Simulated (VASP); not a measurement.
# LiPd7 (P1) in VASP: single point with PBEsol

Aim: the single point of LiPd7 with PBEsol.

Everything below comes from runs of VASP 6.6.1. Logs are shortened: lines on timing, memory, paths and dates and some standing lists are left out, and cuts for length are marked.

## 1. The cell of the first run

The typed cell holds 8 atoms: a = 5.354 Å, b = 5.420 Å, c = 5.219 Å, α = 60.34°, β = 60.99°, γ = 58.43°.

## 2. Single point, PBEsol

File INCAR:

```
  ALGO = Normal
  EDIFF = 1E-7
  ENCUT = 520
  GGA = PS
  ISIF = 2
  ISMEAR = -1
  LASPH = T
  LCHARG = T
  LELF = T
  LREAL = F
  LVHAR = T
  LWAVE = F
  NBANDS = 46
  NELM = 80
  PREC = Accurate
  SIGMA = 0.1
```

File KPOINTS:

```
k-points
0
Gamma
  4 4 4
```

File POSCAR:

```
LiPd7
1.0
    0.0047400000      3.6760600000      3.8927200000
    3.7532900000     -0.0125500000      3.9100100000
    3.7204100000      3.6604700000      0.0203300000
Li Pd
1 7
Direct
    0.9875500000      0.0381600000      0.9988000000
    0.5001400000      0.5140800000      0.5090400000
    0.9798100000      0.9780400000      0.5008100000
    0.5326900000      0.9972300000      0.4653000000
    0.0223300000      0.5219500000      0.5151400000
    0.4885100000      0.4805400000      0.0109200000
    0.9900100000      0.5038500000      0.9711800000
    0.5356200000      0.9716400000      0.9705100000
```

Potentials or basis: VASP PAW PBE potentials, release 64 (Li_sv, Pd).

The run is started by

```console
$ cat potpaw_PBE.64/Li_sv/POTCAR potpaw_PBE.64/Pd/POTCAR > POTCAR
$ mpirun -np 1 vasp_std > vasp.out
```

OUTCAR:

```text
EDIFF = 1E-7
   ENCUT = 520
   GGA = PS
   ISIF = 2
   ISMEAR = -1
   LASPH = T
   LREAL = F
   NELM = 80
   PREC = Accurate

 ion  position               nearest neighbor table
   1  0.988  0.038  0.999-   3 2.46   7 2.46   6 2.48   4 2.49   5 2.61   8 2.70   8 2.71   5 2.76
                             6 2.80   3 2.80   4 2.89   7 2.96
   2  0.500  0.514  0.509-   6 2.51   5 2.52   3 2.60   4 2.61   7 2.63   8 2.68   3 2.69   8 2.71
                             6 2.73   7 2.76   4 2.83   5 2.83
   3  0.980  0.978  0.501-   5 2.33   4 2.43   8 2.45   1 2.46   7 2.52   2 2.60   2 2.69   1 2.80
                             7 2.83   8 2.92   4 2.93   5 3.11
   4  0.533  0.997  0.465-   3 2.43   1 2.49   6 2.51   5 2.55   8 2.58   2 2.61   8 2.65   5 2.74
                             2 2.83   6 2.86   1 2.89   3 2.93
   5  0.022  0.522  0.515-   7 2.26   3 2.33   2 2.52   4 2.55   1 2.61   6 2.61   4 2.74   1 2.76
                             6 2.80   2 2.83   7 2.98   3 3.11   8 3.38
   6  0.489  0.481  0.011-   1 2.48   2 2.51   4 2.51   5 2.61   7 2.66   8 2.70   7 2.71   2 2.73
                             8 2.74   1 2.80   5 2.80   4 2.86
   7  0.990  0.504  0.971-   5 2.26   8 2.43   1 2.46   3 2.52   2 2.63   6 2.66   6 2.71   2 2.76
                             3 2.83   8 2.83   1 2.96   5 2.98
   8  0.536  0.972  0.971-   7 2.43   3 2.45   4 2.58   4 2.65   2 2.68   1 2.70   6 2.70   1 2.71
                             2 2.71   6 2.74   7 2.83   3 2.92   5 3.38

  LATTYP: Found a triclinic cell.
 ALAT       =     5.2192819906
 B/A-ratio  =     1.4310603959
 C/A-ratio  =     1.0258365153
 COS(alpha) =     0.0019605287
 COS(beta)  =     0.4849890690
 COS(gamma) =     0.7101834927

  Lattice vectors:

 A1 = (  -3.7204100000,  -3.6604700000,  -0.0203300000)
 A2 = (  -7.4689600000,   0.0281400000,  -0.0376200000)
 A3 = (  -0.0047400000,  -3.6760600000,  -3.8927200000)

Analysis of symmetry for initial positions (statically):
=====================================================================
 Subroutine PRICEL returns:
 Original cell was already a primitive cell.

 Routine SETGRP: Setting up the symmetry group for a
 triclinic supercell.

 Subroutine GETGRP returns: Found  1 space group operations
 (whereof  1 operations were pure point group operations)
 out of a pool of  2 trial point group operations.

The static configuration has the point symmetry C_1 .

Analysis of symmetry for dynamics (positions and initial velocities):
=====================================================================
 Subroutine PRICEL returns:
 Original cell was already a primitive cell.

 Routine SETGRP: Setting up the symmetry group for a
 triclinic supercell.

 Subroutine GETGRP returns: Found  1 space group operations
 (whereof  1 operations were pure point group operations)
 out of a pool of  2 trial point group operations.

The dynamic configuration has the point symmetry C_1 .

 Subroutine INISYM returns: Found  1 space group operations
 (whereof  1 operations are pure point group operations),
 and found     1 'primitive' translations

----------------------------------------------------------------------------------------

                                     Primitive cell

  volume of cell :     106.7898

  direct lattice vectors                    reciprocal lattice vectors
     0.004740000  3.676060000  3.892720000    -0.134027128  0.135504858  0.129090019
     3.753290000 -0.012550000  3.910010000     0.132732258 -0.135616125  0.127906415
     3.720410000  3.660470000  0.020330000     0.135053027  0.136642024 -0.129201286

  length of vectors
     5.354130050  5.419918959  5.219281991     0.230193551  0.228844132  0.231523941

  position of ions in fractional coordinates (direct lattice)
     0.987550000  0.038160000  0.998800000
     0.500140000  0.514080000  0.509040000
     0.979810000  0.978040000  0.500810000
     0.532690000  0.997230000  0.465300000
     0.022330000  0.521950000  0.515140000
     0.488510000  0.480540000  0.010920000
     0.990010000  0.503850000  0.971180000
     0.535620000  0.971640000  0.970510000

  ion indices of the primitive-cell ions
   primitive index   ion index
                 1           1
                 2           2
                 3           3
                 4           4
                 5           5
                 6           6
                 7           7
                 8           8

----------------------------------------------------------------------------------------

 KPOINTS: k-points

Automatic generation of k-mesh.
 Grid dimensions read from file:
 generate k-points for:    4    4    4

 Generating k-lattice:

  Cartesian coordinates                     Fractional coordinates (reciprocal lattice)
    -0.033506782  0.033876215  0.032272505     0.250000000  0.000000000 -0.000000000
     0.033183064 -0.033904031  0.031976604    -0.000000000  0.250000000  0.000000000
     0.033763257  0.034160506 -0.032300321     0.000000000  0.000000000  0.250000000

  Length of vectors
     0.057548388  0.057211033  0.057880985

  Shift w.r.t. Gamma in fractional coordinates (k-lattice)
     0.000000000  0.000000000  0.000000000

 Subroutine IBZKPT returns following result:
 ===========================================

 Found     36 irreducible k-points:

 Following reciprocal coordinates:
            Coordinates               Weight
  0.000000  0.000000  0.000000      1.000000
  0.250000  0.000000  0.000000      2.000000
  0.500000  0.000000  0.000000      1.000000
  0.000000  0.250000  0.000000      2.000000
  0.250000  0.250000  0.000000      2.000000
  0.500000  0.250000  0.000000      2.000000
[... 16 lines left out ...]
  0.000000 -0.250000  0.250000      2.000000
  0.250000 -0.250000  0.250000      2.000000
 [... further k-points ...]
   k-points           NKPTS =     36   k-points in BZ     NKDIM =     36   number of bands    NBANDS=     46
   number of dos      NEDOS =    301   number of ions     NIONS =      8
   total plane-waves  NPLWV =  64000
   dimension x,y,z NGX =    40 NGY =   40 NGZ =   40
   dimension x,y,z NGXF=    80 NGYF=   80 NGZF=   80
   ions per type =               1   7
   NGX,Y,Z   is equivalent  to a cutoff of  12.42, 12.27, 12.74 a.u.
   NGXF,Y,Z  is equivalent  to a cutoff of  24.84, 24.54, 25.48 a.u.
 SYSTEM =  unknown system
   PREC   = accura    normal or accurate (medium, high low for compatibility)
   ISTART =      0    job   : 0-new  1-cont  2-samecut
   ICHARG =      2    charge: 1-file 2-atom 10-const
   ISPIN  =      1    spin polarized calculation?
   LNONCOLLINEAR =      F non collinear calculations
   LSORBIT =      F    spin-orbit coupling
   LASPH  =      T    aspherical Exc in radial PAW
   ENCUT  =  520.0 eV  38.22 Ry    6.18 a.u.   9.96 10.08  9.70*2*pi/ulx,y,z
   NELM   =     80;   NELMIN=  2; NELMDL= -5     # of ELM steps
   EDIFF  = 0.1E-06   stopping-criterion for ELM
   LREAL  =      F    real-space projection
   EDIFFG = 0.1E-05   stopping-criterion for IOM
   NSW    =      0    number of steps for IOM
   IBRION =     -1    ionic relax: 0-MD 1-quasi-New 2-CG
   NFREE  =      0    steps in history (QN), initial steepest desc. (CG)
   ISIF   =      2    stress and relaxation
   ISYM   =      2    0-nonsym 1-usesym 2-fastsym
   POTIM  = 0.5000    time-step for ionic-motion
   TEBEG  =    0.0;   TEEND  =   0.0 temperature during run
   PSTRESS=    0.0 pullay stress
   NELECT =      73.0000    total number of electrons
   NUPDOWN=      -1.0000    fix difference up-down
   EMIN   =  10.00;   EMAX   =-10.00  energy-range for DOS
   EFERMI =   0.00;   METHOD = LEGACY
   ISMEAR =    -1;   SIGMA  =   0.10  broadening in eV -4-tet -1-fermi 0-gaus
   EFERMI_NEDOS =   21; number of points for ismear=-14 and -15
   IALGO  =     38    algorithm
   IMIX   =      4    mixing-type and parameters
     AMIX     =   0.40;   BMIX     =  1.00
     AMIX_MAG =   1.60;   BMIX_MAG =  1.00
  volume/ion in A,a.u.               =      13.35        90.08
  Fermi-wavevector in a.u.,A,eV,Ry     =   1.442135  2.725240 28.296756  2.079753
  Thomas-Fermi vector in A             =   2.560689
   LORBIT       =      0    0 simple, 1 ext, 2 COOP (PROOUT), +10 PAW based schemes
   GGA     = PS    functional components
   LHFCALC =     F    Hartree Fock is set to
   AEXX    =    0.0000 exact exchange contribution
   IVDW    =     0    specifies the selected vdW correction
   LEPSILON=     F    determine dielectric tensor
   LRPA    =     F    only Hartree local field effects (RPA)
 non-spin polarized calculation
  energy-cutoff  :      520.00
  volume of cell :      106.79
 maximum number of plane-waves:      2912
   NGX = 19   NGY = 21   NGZ = 19

 number of electron      73.0000003 magnetization

 Free energy of the ion-electron system (eV)
  ---------------------------------------------------
  ext. energy  EPLUGINS =         0.00000000
  ---------------------------------------------------
  free energy    TOTEN  =       -42.15101246 eV

  energy without entropy =      -41.81323663  energy(sigma->0) =      -41.98212455

 E-fermi :  10.1395     XC(G=0): -13.2762

 val. band max:       10.1371694439   @ k =   0.0000   0.5000   0.0000
 cond. band min:      10.1402337210   @ k =   0.2500   0.2500   0.2500
 fundamental gap:      0.0030642771
 Fermi energy:        10.1395010212

 k-point     1 :       0.0000    0.0000    0.0000
  band No.  band energies     occupation
      1     -34.1188      2.00000
      2       2.4376      2.00000
      3       3.4722      2.00000
      4       3.6720      2.00000
      5       3.9791      2.00000
      6       4.0818      2.00000
[... 38 lines left out ...]
     45      17.0674      0.00000
     46      17.3383      0.00000

 k-point     2 :       0.2500    0.0000    0.0000
  band No.  band energies     occupation
      1     -34.1186      2.00000
      2       2.9779      2.00000
      3       3.7120      2.00000
      4       3.9412      2.00000
      5       4.2785      2.00000
      6       4.3952      2.00000
[... 1070 lines left out ...]
 k-point    24 :       0.2500   -0.2500    0.2500
  band No.  band energies     occupation
      1     -34.1182      2.00000
      2       4.0658      2.00000
      3       4.2759      2.00000
      4       4.5704      2.00000
      5       4.7267      2.00000
      6       4.8320      2.00000
[... 38 lines left out ...]
     45      18.5120      0.00000
     46      18.8930      0.00000

 [... further k-points ...]

------------------------ aborting loop because EDIFF is reached ----------------------------------------

  FORCE on cell =-STRESS in cart. coord.  units (eV):
  Direction    XX          YY          ZZ          XY          YZ          ZX
  --------------------------------------------------------------------------------------
  -------------------------------------------------------------------------------------
  Total       19.3949526     19.2179388     14.9224463      2.9613901     -0.7226618      0.5320123
  in kB      290.9842988    288.3285434    223.8828656     44.4300146    -10.8421629      7.9818306
  external PRESSURE =     267.7319026 kB  Pullay stress =       0.0000000 kB

 VOLUME and BASIS-vectors are now :
 -----------------------------------------------------------------------------
  energy-cutoff  :      520.00
  volume of cell :      106.79
      direct lattice vectors                 reciprocal lattice vectors
     0.004740000  3.676060000  3.892720000    -0.134027128  0.135504858  0.129090019
     3.753290000 -0.012550000  3.910010000     0.132732258 -0.135616125  0.127906415
     3.720410000  3.660470000  0.020330000     0.135053027  0.136642024 -0.129201286

 POSITION                                       TOTAL-FORCE (eV/Angst)
 -----------------------------------------------------------------------------------
      3.86385      7.28589      4.01377        -1.090453      0.021369     -0.092358
      3.82570      3.69542      3.96731        -1.568284      0.486551      0.748002
      5.53873      5.42277      7.64845         1.675232      0.267158      6.052812
      5.47653      3.64890      5.98225         0.839050     -1.602329     -2.122351
      3.87567      1.96119      2.13823        -6.004583     -3.110043     -2.971722
      1.84655      1.82973      3.78077         0.480391     -0.562162      0.629430
      5.50898      7.18799      5.84363         2.476059      5.610238     -1.097425
      7.26008      5.50930      5.90387         3.192589     -1.110781     -1.146389
 -----------------------------------------------------------------------------------
    total drift:                                0.000044      0.000017     -0.000077

  FREE ENERGIE OF THE ION-ELECTRON SYSTEM (eV)
  ---------------------------------------------------
  free  energy   TOTEN  =       -42.1510124597 eV

  energy  without entropy=      -41.8132366305  energy(sigma->0) =      -41.98212455
```

Run time: 3.4 min. Hardware: 1 thread of Intel Xeon Platinum 8488C (Sapphire Rapids), shared host; peak memory 0.31 GiB.

What came out:

```
Free energy            : -42.1510 eV
Largest force          : 7.386 eV/Å
Band gap on the k mesh : zero (an odd number of electrons rules out a gap without spin polarisation)
```

Forces on the atoms (eV/Å):
```
Li  -1.090  0.021 -0.092
Pd  -1.568  0.487  0.748
Pd   1.675  0.267  6.053
Pd   0.839 -1.602 -2.122
Pd  -6.005 -3.110 -2.972
Pd   0.480 -0.562  0.629
Pd   2.476  5.610 -1.097
Pd   3.193 -1.111 -1.146
```

Caveat: the k points lie up to 0.36 Å⁻¹ apart, too coarse for converged energies and pressures of a metal; the cutoff is under 1.25 times the usual one of these potentials, so pressure, stress and relaxed cells hold a basis-set (Pulay) error; the PAW data sets were made with another functional, which shifts forces and pressure a little.
